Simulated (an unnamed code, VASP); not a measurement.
# CsPbI2Br in two plane-wave programs

Aim: how closely do two programs agree when they are given the same cell, functional and k mesh? The cell is taken from a series of runs on this material, whose earlier steps may have relaxed, scaled, displaced or heated it; both programs get it as it stands.

Program: the unnamed code. Level of theory: plane waves, with VASP 6.6.1 beside it; HSE06. Results are calculated unless marked as measured.

## (1) The starting structure

Symmetry: Pmmm, No. 47, orthorhombic system. The conventional cell has a = 5.962 Å, b = 6.375 Å, c = 6.407 Å, α = 90.00°, β = 90.00°, γ = 90.00°. Nearest to Cs lie 8 I at 4.36 to 4.38 Å and 4 Br at 4.52 Å. Nearest to Pb lie 2 Br at 2.98 Å and 4 I at 3.19 to 3.20 Å. Nearest to I lie 2 Pb at 3.19 Å and 4 Cs at 4.38 Å. Nearest to I lie 2 Pb at 3.20 Å and 4 Cs at 4.36 Å. Br has 2 Pb at 2.98 Å and 4 Cs at 4.52 Å nearest. Farther neighbours and most contacts between anions are not listed.

## (2) the unnamed code: single point, HSE06

The unnamed code runs on its PAW soft_1 files.

A single point takes one fixed geometry, so differences don't come from the geometry; what else differs is listed under the comparison.

input.yaml reads:

```yaml
crystal:
  lattice:
    - [6.40717248, 0.0, 0.0]
    - [0.0, 6.375296, 0.0]
    - [0.0, 0.0, 5.96222]
  atoms:
    - { symbol: Cs, position: [0.5, 0.5, 0.5] }
    - { symbol: Pb, position: [0.0, 0.0, 0.0] }
    - { symbol: I, position: [0.0, 0.5, 0.0] }
    - { symbol: I, position: [0.5, 0.0, 0.0] }
    - { symbol: Br, position: [0.0, 0.0, 0.5] }
kpoints:
  mp_grid: { grid: [2, 2, 2] }
  band_path:
    path:
      - [0.0, 0.0, 0.0]
      - [0.0, 0.5, 0.0]
      - [0.5, 0.5, 0.0]
      - [0.0, 0.0, 0.5]
      - [0.0, 0.5, 0.5]
      - [0.5, 0.5, 0.5]
    npoints: 1
hamiltonian:
  xc: hse06
  pseudopotentials: { kind: paw, paw: { folder: soft_1 } }
scf:
  occupations: { method: fixed }
  n_extra_bands: 5
output:
  eigenvalues: true
```

Launch:

```console
dft run input.yaml --threads 2 --pin off --max-ram 92160MiB --backend cuda --events-out ev --progress --plain --runs-dir out --devices 1 --max-vram 13GiB
```

Numbers of over 12 decimals in the logs are rounded to 6 here.

Log:

```text
scf.n_extra_bands = 5 over 32 filled bands (N_el = 64.0): the run solves 37 bands
GPUs: using 1 of 1 available (devices: 1).
Engine: dft, x86_64-unknown-linux-gnu
Pseudopotentials: kind: paw
Pseudopotential: Cs, paw, valence charge 9, recommended cutoff 420 eV (normal), soft_1/Cs.paw
Pseudopotential: Pb, paw, valence charge 14, recommended cutoff 420 eV (normal), soft_1/Pb.paw
Pseudopotential: I, paw, valence charge 17, recommended cutoff 420 eV (normal), soft_1/I.paw
Pseudopotential: Br, paw, valence charge 7, recommended cutoff 420 eV (normal), soft_1/Br.paw
Functional definition: HSE06
  parameter a = 0.25
  parameter omega = 0.11/bohr
  exchange = pbe_x - a*pbe_x_sr(omega) + a*exact_x_sr(omega)
  correlation = pbe_c
davidson cushion auto → on  (no smearing: the cushion is to keep the highest requested band from converging to the state above it; pin scf.eigensolver.cushion to override)
device memory: the entry about to start is reckoned to put 1.8 GiB on a device that reports 65.6 GiB free (of which the cap on the GPU budget leaves the run 13.0 GiB)
GPU FFT provider: cuFFT
GPU libraries: cuBLAS 13.8.2, cuFFT 12.4.0, cuSOLVER 12.3.4
Crystal: 5 atoms, lattice volume = 243.543 Å³
Basis set: ecut = 420 eV, 4743 PW (Γ)
Bands: 37, of which v1, the nominal top of the filled ones, is band 32 counted from 1 (31 counted from 0)
Symmetry: 8 space group operations
Space group: Pmmm (ITA 47), of the structure as read, at distance tolerance 6.2e-5 Å
k-points: 8
Non-local potential: Cs, projectors of the file, l = 0: 3, l = 1: 2, l = 2: 2, l = 3: 2
Non-local potential: Pb, projectors of the file, l = 0: 2, l = 1: 2, l = 2: 2, l = 3: 1
Non-local potential: I, projectors of the file, l = 0: 2, l = 1: 2, l = 2: 2, l = 3: 1
Non-local potential: Br, projectors of the file, l = 0: 2, l = 1: 2, l = 2: 2
PAW form: soft (Blöchl's): semilocal exchange-correlation on the pseudo side does not see the compensation charge
PAW frozen core: Cs, regenerated for the run's functional, and the local potential with it (the file was generated under x = pbe(κ = 0.804, μ = 0.219515), c = pbe(β = 0.066725))
PAW frozen core: Pb, regenerated for the run's functional, and the local potential with it (the file was generated under x = pbe(κ = 0.804, μ = 0.219515), c = pbe(β = 0.066725))
PAW frozen core: I, regenerated for the run's functional, and the local potential with it (the file was generated under x = pbe(κ = 0.804, μ = 0.219515), c = pbe(β = 0.066725))
PAW frozen core: Br, regenerated for the run's functional, and the local potential with it (the file was generated under x = pbe(κ = 0.804, μ = 0.219515), c = pbe(β = 0.066725))
PAW one-centre angular grid: Cs, 194 points (default); XC on 96 Gauss nodes
PAW one-centre angular grid: Pb, 590 points (default); XC on 64 Gauss nodes
PAW one-centre angular grid: I, 590 points (default); XC on 96 Gauss nodes
PAW one-centre angular grid: Br, 110 points (default); XC on 64 Gauss nodes
Initial density: superposition of atomic densities (chi_scale 0.1, normalization cell, long waves kept (reshape's long-wave potential 0.01 eV rms))
Initial wavefunctions: pseudopotential atomic-orbital guess
GPU buffer pool allocated for 81000 grid points (all kernels)
GPU transforms: local potential and band sums: pruned to the plane-wave sphere, on 45×45×40
Functional: x = pbe(κ = 0.804, μ = 0.219515), c = pbe(β = 0.066725), warm-up for x = pbe(κ = 0.804, μ = 0.219515) + 0.25 (exact − pbe) at short range (hse, ω = 0.207870 Å⁻¹), c = pbe(β = 0.066725); HSE06 as pw.x's `hse` composes it (authors' and Libxc's form: `xc: wpbeh`)
SCF iter   1: F=—  HF=-35394.914104 eV  |F-HF|=—  |Δ(HF+E_count)|=         —  Δρ=1.82e-2  dr2=2.29e0  ethr=1.00e-1  ⟨swp⟩=7.2  Hψ=829  notcnv=0
preconditioner: auto → none  [insulator: Δε(μ)=1.448 eV  Ē_g=9.070 eV  n_scr=32 (ndim 8)  ℏωp=13.0 eV  f_vac=0.069]
iter 2 solved again at ethr=2.58e-4 eV; its pass at ethr=3.58e-3 eV (dr2=1.65e-1 eV) is discarded
SCF iter   2: F=—  HF=-35393.902491 eV  |F-HF|=—  |Δ(HF+E_count)|=    1.01e0  Δρ=6.57e-3  dr2=1.66e-1  ethr=2.58e-4  ⟨swp⟩=9.0  Hψ=1624  notcnv=0  defer=5
SCF iter   3: F=—  HF=-35393.868598 eV  |F-HF|=—  |Δ(HF+E_count)|=   3.39e-2  Δρ=2.32e-3  dr2=9.21e-3  ethr=2.58e-4  ⟨swp⟩=6.1  Hψ=807  notcnv=0  defer=7
SCF iter   4: F=—  HF=-35393.873854 eV  |F-HF|=—  |Δ(HF+E_count)|=   5.26e-3  Δρ=7.75e-4  dr2=1.81e-3  ethr=1.44e-5  ⟨swp⟩=5.5  Hψ=866  notcnv=0  defer=3
SCF iter   5: F=-35393.874217 eV  HF=-35393.874316 eV  |F-HF|=9.90e-5  |Δ(HF+E_count)|=   4.62e-4  Δρ=1.75e-4  dr2=1.43e-4  ethr=2.82e-6  ⟨swp⟩=5.2  Hψ=846  notcnv=0  defer=2
SCF 1 stopped early in 5 iterations: F = -35393.874217 eV  dr2 = 1.43e-4
  greatest PAW one-centre occupation: 0.999 electrons in one spin orbital (limit 2), on the I atom at site 2 (counted from 0), in its partial waves of l = 2
device memory: the entry about to start is reckoned to put 2.5 GiB on a device that reports 64.8 GiB free (of which the cap on the GPU budget leaves the run 13.0 GiB)
GPU FFT provider: cuFFT
GPU libraries: cuBLAS 13.8.2, cuFFT 12.4.0, cuSOLVER 12.3.4
Initial density: handed on by an earlier stage of this run
Initial wavefunctions: those handed on with the density
GPU buffer pool allocated for 81000 grid points (all kernels)
GPU transforms: local potential and band sums: pruned to the plane-wave sphere, on 45×45×40
Functional: x = pbe(κ = 0.804, μ = 0.219515) + 0.25 (exact − pbe) at short range (hse, ω = 0.207870 Å⁻¹), c = pbe(β = 0.066725); HSE06 as pw.x's `hse` composes it (authors' and Libxc's form: `xc: wpbeh`)
Exchange kernel: α = 0.2500, screened, ω = 0.2079 Å⁻¹, Wigner–Seitz truncation, v(0) = 990.5671 eV·Å³, q-mesh 2×2×2, nearest image of the exchange supercell L = 11.92 Å, pair-density grid 30×30×27, without the augmentation charges, whose exchange is taken in its separable form by FFT convolution over the k-point mesh (sized by the pseudopotential files, 45×45×40 at the most), smooth part of the exact exchange by density-matrix convolution in up to 3.01 GiB of GPU memory as planned if the GPU has room (build and FFT work areas not counted)
Frozen-core exchange: fock
SCF iter   1: F=—  HF=-35413.786077 eV  |F-HF|=—  |Δ(HF+E_count)|=         —  Δρ=2.97e-3  dr2=2.42e-2  ethr=2.23e-6  ⟨swp⟩=8.6  Hψ=1490  notcnv=0
preconditioner: auto → none  [insulator: Δε(μ)=2.082 eV  Ē_g=9.993 eV  n_scr=32 (ndim 8)  ℏωp=13.0 eV  f_vac=0.141]
SCF iter   2: F=—  HF=-35413.777564 eV  |F-HF|=—  |Δ(HF+E_count)|=   8.51e-3  Δρ=1.04e-3  dr2=2.81e-3  ethr=2.23e-6  ⟨swp⟩=4.5  Hψ=950  notcnv=0
SCF iter   3: F=—  HF=-35413.786704 eV  |F-HF|=—  |Δ(HF+E_count)|=   9.14e-3  Δρ=4.87e-4  dr2=7.80e-4  ethr=2.23e-6  ⟨swp⟩=4.1  Hψ=991  notcnv=0
SCF iter   4: F=—  HF=-35413.786452 eV  |F-HF|=—  |Δ(HF+E_count)|=   2.52e-4  Δρ=7.27e-5  dr2=2.22e-5  ethr=1.14e-6  ⟨swp⟩=3.6  Hψ=741  notcnv=0
SCF iter   5: F=-35413.786561 eV  HF=-35413.786567 eV  |F-HF|=5.60e-6  |Δ(HF+E_count)|=   1.15e-4  Δρ=4.69e-5  dr2=8.53e-6  ethr=1.60e-8  ⟨swp⟩=5.0  Hψ=987  notcnv=0
SCF 2 stopped early in 5 iterations: F = -35413.786561 eV  dr2 = 8.53e-6
hybrid outer 1: dexx = +1.065e-2 eV, tail = 4.99e-5 eV
GPU FFT provider: cuFFT
GPU libraries: cuBLAS 13.8.2, cuFFT 12.4.0, cuSOLVER 12.3.4
GPU buffer pool allocated for 81000 grid points (all kernels)
GPU transforms: local potential and band sums: pruned to the plane-wave sphere, on 45×45×40
Exchange kernel: α = 0.2500, screened, ω = 0.2079 Å⁻¹, Wigner–Seitz truncation, v(0) = 990.5671 eV·Å³, q-mesh 2×2×2, nearest image of the exchange supercell L = 11.92 Å, pair-density grid 30×30×27, without the augmentation charges, whose exchange is taken in its separable form by FFT convolution over the k-point mesh (sized by the pseudopotential files, 45×45×40 at the most), smooth part of the exact exchange by density-matrix convolution in up to 3.01 GiB of GPU memory as planned if the GPU has room (build and FFT work areas not counted)
Frozen-core exchange: fock
SCF iter   1: F=—  HF=-35413.786501 eV  |F-HF|=—  |Δ(HF+E_count)|=         —  Δρ=1.85e-5  dr2=6.16e-7  ethr=3.90e-7  ⟨swp⟩=3.4  Hψ=687  notcnv=0
preconditioner: auto → none  [insulator: Δε(μ)=2.060 eV  Ē_g=9.980 eV  n_scr=32 (ndim 8)  ℏωp=13.0 eV  f_vac=0.153]
SCF iter   2: F=—  HF=-35413.786502 eV  |F-HF|=—  |Δ(HF+E_count)|=   1.08e-6  Δρ=1.08e-5  dr2=2.29e-7  ethr=8.41e-10  ⟨swp⟩=5.6  Hψ=1171  notcnv=0
iter 3 solved again at ethr=2.62e-11 eV; its pass at ethr=3.38e-10 eV (dr2=1.68e-8 eV) is discarded
SCF iter   3: F=-35413.786502 eV  HF=-35413.786502 eV  |F-HF|=6.18e-9  |Δ(HF+E_count)|=   6.00e-8  Δρ=4.71e-6  dr2=1.98e-8  ethr=2.62e-11  ⟨swp⟩=3.4  Hψ=1449  notcnv=0
SCF 3 converged in 3 iterations: F = -35413.786502 eV  dr2 = 1.98e-8
hybrid outer 2: dexx = +7.087e-7 eV, tail = 6.89e-8 eV, Δε = 4.47e-3 eV (about 2.26e-4 eV left of the loop's levels)
device memory: the entry about to start is reckoned to put 1.0 GiB on a device that reports 69.2 GiB free (of which the cap on the GPU budget leaves the run 13.0 GiB)
NSCF: frozen V_eff on 6 k-points
hybrid SCF converged: 2 outer / 8 inner (+5 warm-up), last move |dexx| = 7.09e-7 eV, tail = 6.89e-8 eV
Stability not checked: this state was not tested for a lower state beside it, because the functional holds exact exchange (a hybrid, or Hartree-Fock), whose exchange loop this test does not read (fock_operator; see scf.lower_state_search)
Free energy (F): -35413.786502 eV
Frozen-core exchange: fock
Harris-Foulkes:  -35413.786502 eV  (|F-HF|=6.18e-9)
Internal energy: -35413.786502 eV  (E = F + TS)
E sigma→0 (E₀):  -35413.786502 eV
Fermi energy:    3.147362 eV
--- Per-component energies (eV) ---
  E_band       = -1145.347472
  E_kinetic    = 884.322799
  E_local      = -7387.537889  (includes V_loc(G=0)·N_el)
  E_nonlocal   = 606.905193
  E_hartree    = 3206.510193
  E_xc         = -640.105943
  E_vxc        = -487.292086  (∫ρ·V_xc dr)
  E_exx        = -161.133952  (= α·E_x^exact, valence–valence)
  E_paw        = -27350.263082  (= ΣΔE_a)
  E_vpaw       = -852.494930  (= ΣTr[D̂ρ^β])
  E_aug_tail   = -0.005033  (compensation charges beyond the density's cutoff)
  E_ewald      = -4571.573508
  E_core_change = -0.905280  (= ΣΔE_core)
  E_smearing   = -0.000000  (= −TS)
  E_closure    = -0.000000  (closes the sum)
  Σ components = -35413.786502   (vs F -35413.786502, Δ=0.00e0)
--- Band table (eV; the first three rows and the last of 8) ---
  k-point 0: bands = [... 28 lower, 1.6579, 1.6755, 1.7123, 1.7166, 7.0809, 7.9737, 8.4077, 8.5520, ... 1 higher]
  k-point 1: bands = [... 28 lower, 1.4798, 1.6311, 1.6371, 1.8029, 6.3878, 8.8147, 8.8855, 9.1068, ... 1 higher]
  k-point 2: bands = [... 28 lower, 1.4025, 1.4920, 1.6098, 2.1235, 6.0449, 8.4063, 8.9181, 8.9954, ... 1 higher]
  k-point 7: bands = [... 28 lower, 1.9531, 1.9606, 2.1578, 3.1474, 5.2070, 5.2392, 5.4488, 8.1199, ... 1 higher]
```

Elapsed: 25 s, on 1 × NVIDIA H100 80GB HBM3 (shared by up to 6 runs) with 2 threads of AMD EPYC 7R13 (Zen 3), shared host; peak memory 1.2 GiB.

(Part 1 of 2 ends here.)

[Lines on the potential files, build, host, timing and source positions are cut from VASP's logs without a mark.]

[Logs are printed without paths, hosts, clocks, repeated set-up lines and the standing remarks that a program may print on its own settings, such as how far it seeks lower states.]

[Hosts, paths, dates, database ids (printed as entryN), source tags and the programs' standing remarks are cut or masked in the printed files.]

[VASP runs that did not converge can be left out without a line of their own.]
